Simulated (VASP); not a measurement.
# LaBRh3 (Pm-3m) in VASP: single point with PBEsol

Aim: the single point of LaBRh3 with PBEsol.

All numbers are computed with VASP 6.6.1; they aren't measurements. Logs are shortened: lines on timing, memory, paths and dates and some standing lists are left out, and cuts for length are marked.

## Step 1: The cell of the first run

Symmetry: Pm-3m, No. 221, cubic system. Conventional cell: a = 4.224 Å, b = 4.224 Å, c = 4.224 Å, α = 90.00°, β = 90.00°, γ = 90.00°. La (site symmetry m-3m) has 12 Rh at 2.99 Å and 8 B at 3.66 Å within 3.9 Å. Rh (site symmetry 4/mmm) has 2 B at 2.11 Å within 2.8 Å. B (site symmetry m-3m) has 6 Rh at 2.11 Å within 2.8 Å.

## Step 2: Single point, PBEsol

Input file INCAR:

```
PREC = Accurate
ENCUT = 500
EDIFF = 1E-6
ISMEAR = -1
SIGMA = 0.05
LREAL = F
LASPH = T
NELM = 200
ALGO = Normal
ISIF = 2
LWAVE = F
LCHARG = F
GGA = PS
NBANDS = 38
GGA_COMPAT = F
LMAXMIX = 6
```

Input file KPOINTS:

```
Automatic mesh
0
Gamma
  6 6 6
```

Input file POSCAR:

```
LaBRh3
1.0
    4.2241031414      0.0000000000      0.0000000000
    0.0000000000      4.2241031414      0.0000000000
    0.0000000000      0.0000000000      4.2241031414
La Rh B
1 3 1
Direct
    0.0000000000      0.0000000000      0.0000000000
    0.5000000000      0.5000000000      0.0000000000
    0.5000000000      0.0000000000      0.5000000000
    0.0000000000      0.5000000000      0.5000000000
    0.5000000000      0.5000000000      0.5000000000
```

Potentials or basis: VASP PAW PBE potentials, release 64 (La, Rh_pv, B).

Run with:

```console
cat potpaw_PBE.64/La/POTCAR potpaw_PBE.64/Rh_pv/POTCAR potpaw_PBE.64/B/POTCAR > POTCAR
mpirun -np 1 vasp_std > vasp.out
```

OUTCAR:

```text
PREC = Accurate
   ENCUT = 500
   EDIFF = 1E-6
   ISMEAR = -1
   LREAL = F
   LASPH = T
   NELM = 200
   ISIF = 2
   GGA = PS

 ion  position               nearest neighbor table
   1  0.000  0.000  0.000-   2 2.99   3 2.99   4 2.99   3 2.99   4 2.99   2 2.99   4 2.99   4 2.99
                             2 2.99   3 2.99   3 2.99   2 2.99
   2  0.500  0.500  0.000-   5 2.11   5 2.11   4 2.99   1 2.99   3 2.99   4 2.99   3 2.99   1 2.99
                             3 2.99   3 2.99   1 2.99   4 2.99   4 2.99   1 2.99
   3  0.500  0.000  0.500-   5 2.11   5 2.11   4 2.99   1 2.99   1 2.99   2 2.99   2 2.99   4 2.99
                             2 2.99   2 2.99   1 2.99   4 2.99   1 2.99   4 2.99
   4  0.000  0.500  0.500-   5 2.11   5 2.11   3 2.99   1 2.99   1 2.99   2 2.99   1 2.99   3 2.99
                             1 2.99   2 2.99   3 2.99   2 2.99   2 2.99   3 2.99
   5  0.500  0.500  0.500-   2 2.11   3 2.11   4 2.11   2 2.11   3 2.11   4 2.11

  LATTYP: Found a simple cubic cell.
 ALAT       =     4.2241031414

  Lattice vectors:

 A1 = (   4.2241031414,   0.0000000000,   0.0000000000)
 A2 = (   0.0000000000,   4.2241031414,   0.0000000000)
 A3 = (   0.0000000000,   0.0000000000,   4.2241031414)

Analysis of symmetry for initial positions (statically):
=====================================================================
 Subroutine PRICEL returns:
 Original cell was already a primitive cell.

 Routine SETGRP: Setting up the symmetry group for a
 simple cubic supercell.

 Subroutine GETGRP returns: Found 48 space group operations
 (whereof 48 operations were pure point group operations)
 out of a pool of 48 trial point group operations.

The static configuration has the point symmetry O_h .

Analysis of symmetry for dynamics (positions and initial velocities):
=====================================================================
 Subroutine PRICEL returns:
 Original cell was already a primitive cell.

 Routine SETGRP: Setting up the symmetry group for a
 simple cubic supercell.

 Subroutine GETGRP returns: Found 48 space group operations
 (whereof 48 operations were pure point group operations)
 out of a pool of 48 trial point group operations.

The dynamic configuration has the point symmetry O_h .

 Subroutine INISYM returns: Found 48 space group operations
 (whereof 48 operations are pure point group operations),
 and found     1 'primitive' translations

----------------------------------------------------------------------------------------

                                     Primitive cell

  volume of cell :      75.3709

  direct lattice vectors                    reciprocal lattice vectors
     4.224103141  0.000000000  0.000000000     0.236736644  0.000000000  0.000000000
     0.000000000  4.224103141  0.000000000     0.000000000  0.236736644  0.000000000
     0.000000000  0.000000000  4.224103141     0.000000000  0.000000000  0.236736644

  length of vectors
     4.224103141  4.224103141  4.224103141     0.236736644  0.236736644  0.236736644

  position of ions in fractional coordinates (direct lattice)
     0.000000000  0.000000000  0.000000000
     0.500000000  0.500000000  0.000000000
     0.500000000  0.000000000  0.500000000
     0.000000000  0.500000000  0.500000000
     0.500000000  0.500000000  0.500000000

  ion indices of the primitive-cell ions
   primitive index   ion index
                 1           1
                 2           2
                 3           3
                 4           4
                 5           5

----------------------------------------------------------------------------------------

 KPOINTS: Automatic mesh

Automatic generation of k-mesh.
 Grid dimensions read from file:
 generate k-points for:    6    6    6

 Generating k-lattice:

  Cartesian coordinates                     Fractional coordinates (reciprocal lattice)
     0.039456107  0.000000000  0.000000000     0.166666667  0.000000000  0.000000000
     0.000000000  0.039456107  0.000000000     0.000000000  0.166666667  0.000000000
     0.000000000  0.000000000  0.039456107     0.000000000  0.000000000  0.166666667

  Length of vectors
     0.039456107  0.039456107  0.039456107

  Shift w.r.t. Gamma in fractional coordinates (k-lattice)
     0.000000000  0.000000000  0.000000000

 Subroutine IBZKPT returns following result:
 ===========================================

 Found     20 irreducible k-points:

 Following reciprocal coordinates:
            Coordinates               Weight
  0.000000  0.000000  0.000000      1.000000
  0.166667  0.000000  0.000000      6.000000
  0.333333  0.000000  0.000000      6.000000
  0.500000  0.000000  0.000000      3.000000
  0.166667  0.166667  0.000000     12.000000
  0.333333  0.166667  0.000000     24.000000
[... 12 lines left out ...]
  0.500000  0.500000  0.333333      6.000000
  0.500000  0.500000  0.500000      1.000000
   k-points           NKPTS =     20   k-points in BZ     NKDIM =     20   number of bands    NBANDS=     38
   number of dos      NEDOS =    301   number of ions     NIONS =      5
   total plane-waves  NPLWV =  32768
   dimension x,y,z NGX =    32 NGY =   32 NGZ =   32
   dimension x,y,z NGXF=    64 NGYF=   64 NGZF=   64
   ions per type =               1   3   1
   NGX,Y,Z   is equivalent  to a cutoff of  12.59, 12.59, 12.59 a.u.
   NGXF,Y,Z  is equivalent  to a cutoff of  25.19, 25.19, 25.19 a.u.
 SYSTEM =  unknown system
   PREC   = accura    normal or accurate (medium, high low for compatibility)
   ISTART =      0    job   : 0-new  1-cont  2-samecut
   ICHARG =      2    charge: 1-file 2-atom 10-const
   ISPIN  =      1    spin polarized calculation?
   LNONCOLLINEAR =      F non collinear calculations
   LSORBIT =      F    spin-orbit coupling
   LASPH  =      T    aspherical Exc in radial PAW
   ENCUT  =  500.0 eV  36.75 Ry    6.06 a.u.   7.70  7.70  7.70*2*pi/ulx,y,z
   NELM   =    200;   NELMIN=  2; NELMDL= -5     # of ELM steps
   EDIFF  = 0.1E-05   stopping-criterion for ELM
   LREAL  =      F    real-space projection
   EDIFFG = 0.1E-04   stopping-criterion for IOM
   NSW    =      0    number of steps for IOM
   IBRION =     -1    ionic relax: 0-MD 1-quasi-New 2-CG
   NFREE  =      0    steps in history (QN), initial steepest desc. (CG)
   ISIF   =      2    stress and relaxation
   ISYM   =      2    0-nonsym 1-usesym 2-fastsym
   POTIM  = 0.5000    time-step for ionic-motion
   TEBEG  =    0.0;   TEEND  =   0.0 temperature during run
   PSTRESS=    0.0 pullay stress
   NELECT =      59.0000    total number of electrons
   NUPDOWN=      -1.0000    fix difference up-down
   EMIN   =  10.00;   EMAX   =-10.00  energy-range for DOS
   EFERMI =   0.00;   METHOD = LEGACY
   ISMEAR =    -1;   SIGMA  =   0.05  broadening in eV -4-tet -1-fermi 0-gaus
   EFERMI_NEDOS =   21; number of points for ismear=-14 and -15
   IALGO  =     38    algorithm
   IMIX   =      4    mixing-type and parameters
     AMIX     =   0.40;   BMIX     =  1.00
     AMIX_MAG =   1.60;   BMIX_MAG =  1.00
  volume/ion in A,a.u.               =      15.07       101.73
  Fermi-wavevector in a.u.,A,eV,Ry     =   1.508774  2.851170 30.972307  2.276400
  Thomas-Fermi vector in A             =   2.619184
   LORBIT       =      0    0 simple, 1 ext, 2 COOP (PROOUT), +10 PAW based schemes
   GGA     = PS    functional components
   LHFCALC =     F    Hartree Fock is set to
   AEXX    =    0.0000 exact exchange contribution
   IVDW    =     0    specifies the selected vdW correction
   LEPSILON=     F    determine dielectric tensor
   LRPA    =     F    only Hartree local field effects (RPA)
 non-spin polarized calculation
  energy-cutoff  :      500.00
  volume of cell :       75.37
 maximum number of plane-waves:      1936
 NGX is ok and might be reduce to    32
   NGX = 15   NGY = 15   NGZ = 15

 number of electron      58.9999956 magnetization

 Free energy of the ion-electron system (eV)
  ---------------------------------------------------
  ext. energy  EPLUGINS =         0.00000000
  ---------------------------------------------------
  free energy    TOTEN  =       -40.21956129 eV

  energy without entropy =      -40.18843518  energy(sigma->0) =      -40.20399824

 E-fermi :  10.3987     XC(G=0): -12.8536

 val. band max:       10.3070634817   @ k =   0.3333   0.3333   0.1667
 cond. band min:      10.4088701951   @ k =   0.5000   0.3333   0.3333
 fundamental gap:      0.1018067133
 Fermi energy:        10.3987037530

 k-point     1 :       0.0000    0.0000    0.0000
  band No.  band energies     occupation
      1     -35.8045      2.00000
      2     -35.8045      2.00000
      3     -35.8045      2.00000
      4     -35.3558      2.00000
      5     -35.3558      2.00000
      6     -35.3558      2.00000
[... 30 lines left out ...]
     37      14.3545      0.00000
     38      14.3738      0.00000

 k-point     2 :       0.1667    0.0000    0.0000
  band No.  band energies     occupation
      1     -35.8022      2.00000
      2     -35.8022      2.00000
      3     -35.7999      2.00000
      4     -35.3613      2.00000
      5     -35.3566      2.00000
      6     -35.3566      2.00000
[... 30 lines left out ...]
     37      14.2526      0.00000
     38      14.3846      0.00000

 k-point     3 :       0.3333    0.0000    0.0000
  band No.  band energies     occupation
      1     -35.7975      2.00000
      2     -35.7975      2.00000
      3     -35.7903      2.00000
      4     -35.3726      2.00000
      5     -35.3593      2.00000
      6     -35.3593      2.00000
[... 30 lines left out ...]
     37      14.4000      0.00000
     38      14.4032      0.00000

 k-point     4 :       0.5000    0.0000    0.0000
  band No.  band energies     occupation
      1     -35.7951      2.00000
      2     -35.7951      2.00000
      3     -35.7853      2.00000
      4     -35.3785      2.00000
      5     -35.3612      2.00000
      6     -35.3612      2.00000
[... 30 lines left out ...]
     37      14.3642      0.00000
     38      14.3647      0.00000
[... 539 lines left out ...]
      4     -35.4297      2.00000
      5     -35.4258      2.00000
      6     -35.4179      2.00000
[... 30 lines left out ...]
     37      14.2956      0.00000
     38      14.3149      0.00000

 k-point    19 :       0.5000    0.5000    0.3333
  band No.  band energies     occupation
      1     -35.9342      2.00000
      2     -35.7170      2.00000
      3     -35.7021      2.00000
      4     -35.4379      2.00000
      5     -35.4274      2.00000
      6     -35.4274      2.00000
[... 30 lines left out ...]
     37      14.2604      0.00000
     38      14.2655      0.00000

 k-point    20 :       0.5000    0.5000    0.5000
  band No.  band energies     occupation
      1     -35.9485      2.00000
      2     -35.7020      2.00000
      3     -35.7020      2.00000
      4     -35.4376      2.00000
      5     -35.4376      2.00000
      6     -35.4376      2.00000
[... 30 lines left out ...]
     37      14.2619      0.00000
     38      14.2619      0.00000

------------------------ aborting loop because EDIFF is reached ----------------------------------------

  FORCE on cell =-STRESS in cart. coord.  units (eV):
  Direction    XX          YY          ZZ          XY          YZ          ZX
  --------------------------------------------------------------------------------------
  -------------------------------------------------------------------------------------
  Total       -0.0362624     -0.0362624     -0.0362624      0.0000000      0.0000000     -0.0000000
  in kB       -0.7708393     -0.7708393     -0.7708393      0.0000000      0.0000000     -0.0000000
  external PRESSURE =      -0.7708393 kB  Pullay stress =       0.0000000 kB

 VOLUME and BASIS-vectors are now :
 -----------------------------------------------------------------------------
  energy-cutoff  :      500.00
  volume of cell :       75.37
      direct lattice vectors                 reciprocal lattice vectors
     4.224103141  0.000000000  0.000000000     0.236736644  0.000000000  0.000000000
     0.000000000  4.224103141  0.000000000     0.000000000  0.236736644  0.000000000
     0.000000000  0.000000000  4.224103141     0.000000000  0.000000000  0.236736644

 POSITION                                       TOTAL-FORCE (eV/Angst)
 -----------------------------------------------------------------------------------
      0.00000      0.00000      0.00000         0.000000      0.000000      0.000000
      2.11205      2.11205      0.00000         0.000000      0.000000      0.000000
      2.11205      0.00000      2.11205         0.000000      0.000000      0.000000
      0.00000      2.11205      2.11205         0.000000      0.000000      0.000000
      2.11205      2.11205      2.11205         0.000000      0.000000      0.000000
 -----------------------------------------------------------------------------------
    total drift:                                0.000000     -0.000000     -0.000000

  FREE ENERGIE OF THE ION-ELECTRON SYSTEM (eV)
  ---------------------------------------------------
  free  energy   TOTEN  =       -40.2195612872 eV

  energy  without entropy=      -40.1884351846  energy(sigma->0) =      -40.20399824
```

Run time: 46 s. Hardware: 1 thread of Intel Xeon (Emerald Rapids), shared host; peak memory 0.22 GiB.

Results:

```
Free energy            : -40.2196 eV
Pressure               : -0.1 GPa
Band gap on the k mesh : zero (an odd number of electrons rules out a gap without spin polarisation)
```

Caveat: the PAW data sets were made with another functional, which shifts forces and pressure a little; spin-orbit coupling is left out, which moves the levels of the heavy elements.

The gap in the log of VASP goes by the Fermi energy; the results here count the filled bands.